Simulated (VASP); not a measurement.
# ZnHg2S3 (C2) in VASP: a series of runs

ZnHg2S3 is run at these levels: PBE; tasks: single point, relaxation of cell and atoms.

Program: VASP 6.6.1. These are calculated values, not measurements. Logs are shortened: lines on timing, memory, paths and dates and some standing lists are left out, and cuts for length are marked.

### Step 1. The cell of the first run

The structure is monoclinic, space group C2 (No. 5). Conventional cell: a = 6.306 Å, b = 5.002 Å, c = 9.589 Å, α = 90.00°, β = 96.39°, γ = 90.00°. Hg (site symmetry 1) has 4 S at 2.37 to 3.32 Å within 3.4 Å. Within 3.2 Å of Zn (site symmetry 2) lie 4 S at 2.39 to 2.41 Å. S (site symmetry 2) has 2 Hg at 2.37 Å within 3.1 Å. S (site symmetry 1) has 2 Hg at 2.38 to 3.19 Å and 2 Zn at 2.39 to 2.41 Å within 3.2 Å.

### Step 2. Single point, PBE

The input, INCAR:

```
SYSTEM = ZnHg2S3
  ALGO = Normal
  EDIFF = 1E-6
  ENCUT = 520
  GGA = PE
  ISIF = 2
  ISMEAR = -1
  LASPH = .True.
  LCHARG = .False.
  LREAL = .False.
  LWAVE = .False.
  NBANDS = 36
  NELM = 100
  PREC = Accurate
  SIGMA = 0.05
```

The input, KPOINTS:

```
k-points
0
Gamma
  6 6 3
  0 0 0
```

The input, POSCAR:

```
ZnHg2S3
1.0
    3.9763182839      0.5924610444      0.1879199997
   -1.4750728215      3.7398231717     -0.1879199997
    0.4305158785     -0.2485584587      9.5765323078
Hg Zn S
2 1 3
Direct
   -0.0196648993      0.7598603840      0.3174549726
    0.7598603840     -0.0196648993      0.6825450274
    0.3715718293      0.3715718293      0.0000000000
    0.5633244334      0.5633244334      0.5000000000
   -0.0876117826      0.4125200352      0.8655279319
    0.4125200352     -0.0876117826      0.1344720681
```

Potentials or basis: VASP PAW PBE potentials, release 64 (Hg, Zn, S).

Command:

```
> cat potpaw_PBE.64/Hg/POTCAR potpaw_PBE.64/Zn/POTCAR potpaw_PBE.64/S/POTCAR > POTCAR
> mpirun -np 1 vasp_std > vasp.out
```

OUTCAR:

```text
SYSTEM = ZnHg2S3
   EDIFF = 1E-6
   ENCUT = 520
   GGA = PE
   ISIF = 2
   ISMEAR = -1
   LASPH = .True.
   LREAL = .False.
   NELM = 100
   PREC = Accurate

 ion  position               nearest neighbor table
   1  0.980  0.760  0.317-   4 2.37   6 2.38   6 3.19   4 3.32   2 3.62
   2  0.760  0.980  0.683-   4 2.37   5 2.38   5 3.19   4 3.32   1 3.62
   3  0.372  0.372  0.000-   5 2.39   6 2.39   5 2.41   6 2.41
   4  0.563  0.563  0.500-   1 2.37   2 2.37   1 3.32   2 3.32
   5  0.912  0.413  0.866-   2 2.38   3 2.39   3 2.41   2 3.19
   6  0.413  0.912  0.134-   1 2.38   3 2.39   3 2.41   1 3.19

  LATTYP: Found a base centered monoclinic cell.
 ALAT       =     6.3059344311
 B/A-ratio  =     0.7932989113
 C/A-ratio  =     1.5206986973
 COS(beta)  =    -0.1112688138

  Lattice vectors:

 A1 = (  -1.4750728215,   3.7398231717,  -0.1879199997)
 A2 = (  -3.9763182839,  -0.5924610444,  -0.1879199997)
 A3 = (   0.4305158785,  -0.2485584587,   9.5765323078)

Analysis of symmetry for initial positions (statically):
=====================================================================
 Subroutine PRICEL returns:
 Original cell was already a primitive cell.

 Routine SETGRP: Setting up the symmetry group for a
 base centered monoclinic supercell.

 Subroutine GETGRP returns: Found  2 space group operations
 (whereof  2 operations were pure point group operations)
 out of a pool of  4 trial point group operations.

The static configuration has the point symmetry C_2 .

Analysis of symmetry for dynamics (positions and initial velocities):
=====================================================================
 Subroutine PRICEL returns:
 Original cell was already a primitive cell.

 Routine SETGRP: Setting up the symmetry group for a
 base centered monoclinic supercell.

 Subroutine GETGRP returns: Found  2 space group operations
 (whereof  2 operations were pure point group operations)
 out of a pool of  4 trial point group operations.

The dynamic configuration has the point symmetry C_2 .

 Subroutine INISYM returns: Found  2 space group operations
 (whereof  2 operations are pure point group operations),
 and found     1 'primitive' translations

----------------------------------------------------------------------------------------

                                     Primitive cell

  volume of cell :     150.3118

  direct lattice vectors                    reciprocal lattice vectors
     3.976318284  0.592461044  0.187920000     0.237957507  0.093440283 -0.008272213
    -1.475072821  3.739823172 -0.187920000    -0.038057094  0.252797388  0.008272213
     0.430515879 -0.248558459  9.576532308    -0.005416226  0.003127060  0.104746582

  length of vectors
     4.024603224  4.024603224  9.589426274     0.255779771  0.255779771  0.104933124

  position of ions in fractional coordinates (direct lattice)
     0.980335101  0.759860384  0.317454973
     0.759860384  0.980335101  0.682545027
     0.371571829  0.371571829  0.000000000
     0.563324433  0.563324433  0.500000000
     0.912388217  0.412520035  0.865527932
     0.412520035  0.912388217  0.134472068

  ion indices of the primitive-cell ions
   primitive index   ion index
                 1           1
                 2           2
                 3           3
                 4           4
                 5           5
                 6           6

----------------------------------------------------------------------------------------

 KPOINTS: k-points

Automatic generation of k-mesh.
 Grid dimensions read from file:
 generate k-points for:    6    6    3

 Generating k-lattice:

  Cartesian coordinates                     Fractional coordinates (reciprocal lattice)
     0.039659585  0.015573381 -0.001378702     0.166666667  0.000000000 -0.000000000
    -0.006342849  0.042132898  0.001378702     0.000000000  0.166666667 -0.000000000
    -0.001805409  0.001042353  0.034915527     0.000000000 -0.000000000  0.333333333

  Length of vectors
     0.042629962  0.042629962  0.034977708

  Shift w.r.t. Gamma in fractional coordinates (k-lattice)
     0.000000000  0.000000000  0.000000000

 Subroutine IBZKPT returns following result:
 ===========================================

 Found     34 irreducible k-points:

 Following reciprocal coordinates:
            Coordinates               Weight
  0.000000  0.000000  0.000000      1.000000
  0.166667  0.000000  0.000000      4.000000
  0.333333 -0.000000  0.000000      4.000000
  0.500000  0.000000 -0.000000      2.000000
  0.166667  0.166667  0.000000      2.000000
  0.333333  0.166667  0.000000      4.000000
[... 16 lines left out ...]
 -0.333333  0.166667  0.333333      4.000000
 -0.166667  0.166667  0.333333      2.000000
 [... further k-points ...]
   k-points           NKPTS =     34   k-points in BZ     NKDIM =     34   number of bands    NBANDS=     36
   number of dos      NEDOS =    301   number of ions     NIONS =      6
   total plane-waves  NPLWV =  64800
   dimension x,y,z NGX =    30 NGY =   30 NGZ =   72
   dimension x,y,z NGXF=    60 NGYF=   60 NGZF=  144
   ions per type =               2   1   3
   NGX,Y,Z   is equivalent  to a cutoff of  12.39, 12.39, 12.48 a.u.
   NGXF,Y,Z  is equivalent  to a cutoff of  24.78, 24.78, 24.96 a.u.
 SYSTEM =  ZnHg2S3
   PREC   = accura    normal or accurate (medium, high low for compatibility)
   ISTART =      0    job   : 0-new  1-cont  2-samecut
   ICHARG =      2    charge: 1-file 2-atom 10-const
   ISPIN  =      1    spin polarized calculation?
   LNONCOLLINEAR =      F non collinear calculations
   LSORBIT =      F    spin-orbit coupling
   LASPH  =      T    aspherical Exc in radial PAW
   ENCUT  =  520.0 eV  38.22 Ry    6.18 a.u.   7.48  7.48 17.83*2*pi/ulx,y,z
   NELM   =    100;   NELMIN=  2; NELMDL= -5     # of ELM steps
   EDIFF  = 0.1E-05   stopping-criterion for ELM
   LREAL  =      F    real-space projection
   EDIFFG = 0.1E-04   stopping-criterion for IOM
   NSW    =      0    number of steps for IOM
   IBRION =     -1    ionic relax: 0-MD 1-quasi-New 2-CG
   NFREE  =      0    steps in history (QN), initial steepest desc. (CG)
   ISIF   =      2    stress and relaxation
   ISYM   =      2    0-nonsym 1-usesym 2-fastsym
   POTIM  = 0.5000    time-step for ionic-motion
   TEBEG  =    0.0;   TEEND  =   0.0 temperature during run
   PSTRESS=    0.0 pullay stress
   NELECT =      54.0000    total number of electrons
   NUPDOWN=      -1.0000    fix difference up-down
   EMIN   =  10.00;   EMAX   =-10.00  energy-range for DOS
   EFERMI =   0.00;   METHOD = LEGACY
   ISMEAR =    -1;   SIGMA  =   0.05  broadening in eV -4-tet -1-fermi 0-gaus
   EFERMI_NEDOS =   21; number of points for ismear=-14 and -15
   IALGO  =     38    algorithm
   IMIX   =      4    mixing-type and parameters
     AMIX     =   0.40;   BMIX     =  1.00
     AMIX_MAG =   1.60;   BMIX_MAG =  1.00
  volume/ion in A,a.u.               =      25.05       169.06
  Fermi-wavevector in a.u.,A,eV,Ry     =   1.163791  2.199246 18.427863  1.354410
  Thomas-Fermi vector in A             =   2.300337
   LORBIT       =      0    0 simple, 1 ext, 2 COOP (PROOUT), +10 PAW based schemes
   GGA     = PE    functional components
   LHFCALC =     F    Hartree Fock is set to
   AEXX    =    0.0000 exact exchange contribution
   IVDW    =     0    specifies the selected vdW correction
   LEPSILON=     F    determine dielectric tensor
   LRPA    =     F    only Hartree local field effects (RPA)
 non-spin polarized calculation
  energy-cutoff  :      520.00
  volume of cell :      150.31
 maximum number of plane-waves:      4072
 NGX is ok and might be reduce to    30
   NGX = 15   NGY = 15   NGZ = 35

 number of electron      54.0000015 magnetization

 Free energy of the ion-electron system (eV)
  ---------------------------------------------------
  ext. energy  EPLUGINS =         0.00000000
  ---------------------------------------------------
  free energy    TOTEN  =       -15.59889796 eV

  energy without entropy =      -15.59889795  energy(sigma->0) =      -15.59889796

 E-fermi :   2.2412     XC(G=0):  -9.1237

 val. band max:        1.4196376885   @ k =   0.0000   0.0000   0.0000
 cond. band min:       3.0162673102   @ k =   0.0000   0.0000   0.0000
 fundamental gap:      1.5966296217
 Fermi energy:         2.2411643875

 k-point     1 :       0.0000    0.0000    0.0000
  band No.  band energies     occupation
      1     -11.5333      2.00000
      2     -10.6850      2.00000
      3     -10.6823      2.00000
      4      -5.7850      2.00000
      5      -5.4588      2.00000
      6      -5.1717      2.00000
[... 28 lines left out ...]
     35       8.9768      0.00000
     36       9.1066      0.00000

 k-point     2 :       0.1667    0.0000    0.0000
  band No.  band energies     occupation
      1     -11.4361      2.00000
      2     -10.7337      2.00000
      3     -10.5809      2.00000
      4      -5.8042      2.00000
      5      -5.4214      2.00000
      6      -5.1420      2.00000
[... 28 lines left out ...]
     35       8.5442      0.00000
     36       8.9017      0.00000

 k-point     3 :       0.3333   -0.0000    0.0000
  band No.  band energies     occupation
      1     -11.2081      2.00000
      2     -10.7629      2.00000
      3     -10.4681      2.00000
      4      -5.8249      2.00000
      5      -5.3452      2.00000
      6      -5.1651      2.00000
[... 28 lines left out ...]
     35       8.5619      0.00000
     36       8.8786      0.00000
[... 742 lines left out ...]
 k-point    23 :      -0.3333    0.1667    0.3333
  band No.  band energies     occupation
      1     -11.0755      2.00000
      2     -10.9647      2.00000
      3     -10.2889      2.00000
      4      -5.8942      2.00000
      5      -5.3196      2.00000
      6      -5.1433      2.00000
[... 28 lines left out ...]
     35       8.0826      0.00000
     36       8.8774      0.00000

 k-point    24 :      -0.1667    0.1667    0.3333
  band No.  band energies     occupation
      1     -11.1984      2.00000
      2     -11.1332      2.00000
      3     -10.2793      2.00000
      4      -5.9630      2.00000
      5      -5.3496      2.00000
      6      -5.1280      2.00000
[... 28 lines left out ...]
     35       7.7946      0.00000
     36       8.1440      0.00000

 [... further k-points ...]
[... 5 lines left out ...]
  --------------------------------------------------------------------------------------
  -------------------------------------------------------------------------------------
  Total        0.1417573      0.2472246      0.3780320      0.0913374      0.0621959     -0.1077271
  in kB        1.5109940      2.6351729      4.0294521      0.9735675      0.6629477     -1.1482652
  external PRESSURE =       2.7252063 kB  Pullay stress =       0.0000000 kB

 VOLUME and BASIS-vectors are now :
 -----------------------------------------------------------------------------
  energy-cutoff  :      520.00
  volume of cell :      150.31
      direct lattice vectors                 reciprocal lattice vectors
     3.976318284  0.592461044  0.187920000     0.237957507  0.093440283 -0.008272213
    -1.475072821  3.739823172 -0.187920000    -0.038057094  0.252797388  0.008272213
     0.430515879 -0.248558459  9.576532308    -0.005416226  0.003127060  0.104746582

 POSITION                                       TOTAL-FORCE (eV/Angst)
 -----------------------------------------------------------------------------------
      2.91394      3.34365      3.08155        -0.009910      0.003145      0.003996
      1.86923      3.94682      6.49498         0.007679     -0.007009     -0.003996
      0.92939      1.60975      0.00000        -0.002208     -0.003824     -0.000000
      1.62427      2.31620      4.78827        -0.046451     -0.080456     -0.000000
      3.39207      1.86817      8.38269         0.001820      0.057712      0.050079
      0.35236      3.62315      1.19384         0.049070      0.030432     -0.050079
 -----------------------------------------------------------------------------------
    total drift:                                0.000541      0.000938     -0.000000

  FREE ENERGIE OF THE ION-ELECTRON SYSTEM (eV)
  ---------------------------------------------------
  free  energy   TOTEN  =       -15.5988979605 eV

  energy  without entropy=      -15.5988979545  energy(sigma->0) =      -15.59889796
```

It took 98 s on 1 thread of Intel Xeon 6975P-C (Granite Rapids), shared host; peak memory 0.34 GiB.

What came out:

* Free energy: -15.5989 eV
* Pressure: 0.3 GPa
* Largest force: 0.093 eV/Å
* Band gap on the k mesh: 1.60 eV

Forces on the atoms (eV/Å):
```
Hg  -0.010  0.003  0.004
Hg   0.008 -0.007 -0.004
Zn  -0.002 -0.004  0.000
S   -0.046 -0.080  0.000
S    0.002  0.058  0.050
S    0.049  0.030 -0.050
```

Levels at points of the mesh, in eV from the valence-band top:
```csv
k point,band 25,band 26,band 27,band 28,band 29,band 30
"(0.00, 0.00, 0.00)",-0.81,-0.42,0.00,1.60,3.22,3.65
"(0.50, 0.00, 0.00)",-1.21,-0.60,-0.24,1.93,3.26,3.35
"(0.50, 0.50, 0.00)",-1.71,-1.70,-0.77,2.08,2.86,3.14
```

Caveat: spin-orbit coupling is left out, which moves the levels of the heavy elements; an odd mesh through Γ misses points on the zone boundary, where band edges can lie.

### Step 3. Relaxation of cell and atoms, PBE

This run uses another cell than the first one, of 22.67 Å³/atom.

The input, INCAR:

```
ALGO = Normal
EDIFF = 1E-7
EDIFFG = -0.02
ENCUT = 600
GGA = PE
IBRION = 2
ISIF = 3
ISMEAR = -1
LASPH = T
LCHARG = F
LREAL = F
LWAVE = F
NELM = 60
NSW = 70
PREC = Accurate
SIGMA = 0.05
```

The input, KPOINTS:

```
k-points
0
Gamma
  6 6 3
```

The input, POSCAR:

```
ZnHg2S3
1.0
    4.0925316500      0.0000000000      0.0000000000
   -2.0462658200      3.5442363700      0.0000000000
    0.0000000000      0.0000000000      9.3757974700
Hg Zn S
2 1 3
Direct
    0.0000000000      0.7198000000      0.3333333300
    0.7198000000      0.0000000000      0.6666666700
    0.2802000000      0.2802000000      0.0000000000
    0.5111000000      0.5111000000      0.5000000000
    0.0000000000      0.4889000000      0.8333333300
    0.4889000000      0.0000000000      0.1666666700
```

Potentials or basis: VASP PAW PBE potentials, release 64 (Hg, Zn, S).

Command:

```
> cat potpaw_PBE.64/Hg/POTCAR potpaw_PBE.64/Zn/POTCAR potpaw_PBE.64/S/POTCAR > POTCAR
> mpirun -np 1 vasp_std > vasp.out
```

It took 59 min on 1 thread of Intel Xeon 6975P-C (Granite Rapids), shared host; peak memory 0.47 GiB.

Results (log left out):

| Item | Value |
| --- | --- |
| Free energy | -15.5921 eV |
| Relaxed volume | 24.66 Å³/atom |
| Relaxed cell | a = 4.019 Å, b = 4.019 Å, c = 9.585 Å, α = 94.90°, β = 85.10°, γ = 106.01° |
| Space group after relaxing (to 0.1 Å) | C2 (No. 5) |
| Energy gained by relaxing | 109.0 meV/atom |
| Ionic steps | 47 |
| Pressure after relaxing | 0.0 GPa |
| Largest force after relaxing | 0.017 eV/Å |
| Band gap on the k mesh | 1.53 eV |

Forces on the atoms (eV/Å):
```
Hg  -0.002  0.001 -0.014
Hg   0.002 -0.001  0.014
Zn  -0.006 -0.010  0.000
S    0.003  0.005  0.000
S    0.001  0.003  0.017
S    0.002  0.002 -0.017
```

Step by step:
```
step  energy change (eV)  largest force (eV/Å)  pressure (GPa)  volume (Å³)
   1              0.0000                1.4307            3.00       136.00
   3             -0.2076                0.5934           -0.99       142.81
   5             -0.2513                0.2117            0.54       140.18
   7             -0.3252                0.4671            0.67       142.50
   9             -0.3693                0.3377           -1.10       147.72
  11             -0.4511                0.5827           -0.72       147.35
  13             -0.4648                0.6312           -0.47       147.21
  15             -0.5105                0.4984            0.19       146.53
  17             -0.5462                0.4036           -0.20       147.00
  19             -0.6207                0.1470           -0.28       145.90
  21             -0.6313                0.1538            0.24       144.50
  23             -0.6425                0.1915            0.06       144.30
  25             -0.6460                0.0727            0.04       144.46
  27             -0.6491                0.0444            0.13       145.05
  29             -0.6497                0.0614           -0.11       145.75
  31             -0.6507                0.0308            0.05       145.75
  33             -0.6511                0.0491            0.00       146.14
  35             -0.6516                0.0317           -0.03       146.49
  37             -0.6518                0.0311            0.01       146.55
  39             -0.6523                0.0334            0.22       146.40
  41             -0.6525                0.0324            0.20       146.54
  43             -0.6531                0.0416            0.09       147.15
  45             -0.6535                0.0392            0.01       147.51
  47             -0.6539                0.0172           -0.03       147.94
```

Final structure:
```
Hg Zn S
1.0
     3.98350    0.49244    0.20066
    -1.56529    3.69604   -0.20066
     0.36941   -0.21328    9.57506
Hg Zn S
2 1 3
Direct
  0.98260 0.74770 0.31916
  0.74770 0.98260 0.68084
  0.37917 0.37917 0.00000
  0.54545 0.54545 0.50000
  0.92237 0.42271 0.86399
  0.42271 0.92237 0.13601
```

Levels at points of the mesh, in eV from the valence-band top:
| k point | band 23 | band 24 | band 25 | band 26 | band 27 | band 28 | band 29 | band 30 | band 31 | band 32 |
| --- | --- | --- | --- | --- | --- | --- | --- | --- | --- | --- |
| (0.00, 0.00, 0.00) | -1.21 | -1.13 | -0.79 | -0.44 | 0.00 | 1.53 | 3.17 | 3.58 | 4.04 | 4.61 |
| (0.50, 0.00, 0.00) | -2.03 | -1.50 | -1.27 | -0.61 | -0.30 | 1.87 | 3.19 | 3.29 | 4.21 | 5.37 |
| (0.50, 0.50, 0.00) | -2.38 | -2.24 | -1.65 | -1.64 | -0.84 | 2.03 | 2.86 | 3.07 | 3.26 | 4.32 |

Caveat: spin-orbit coupling is left out, which moves the levels of the heavy elements; an odd mesh through Γ misses points on the zone boundary, where band edges can lie.
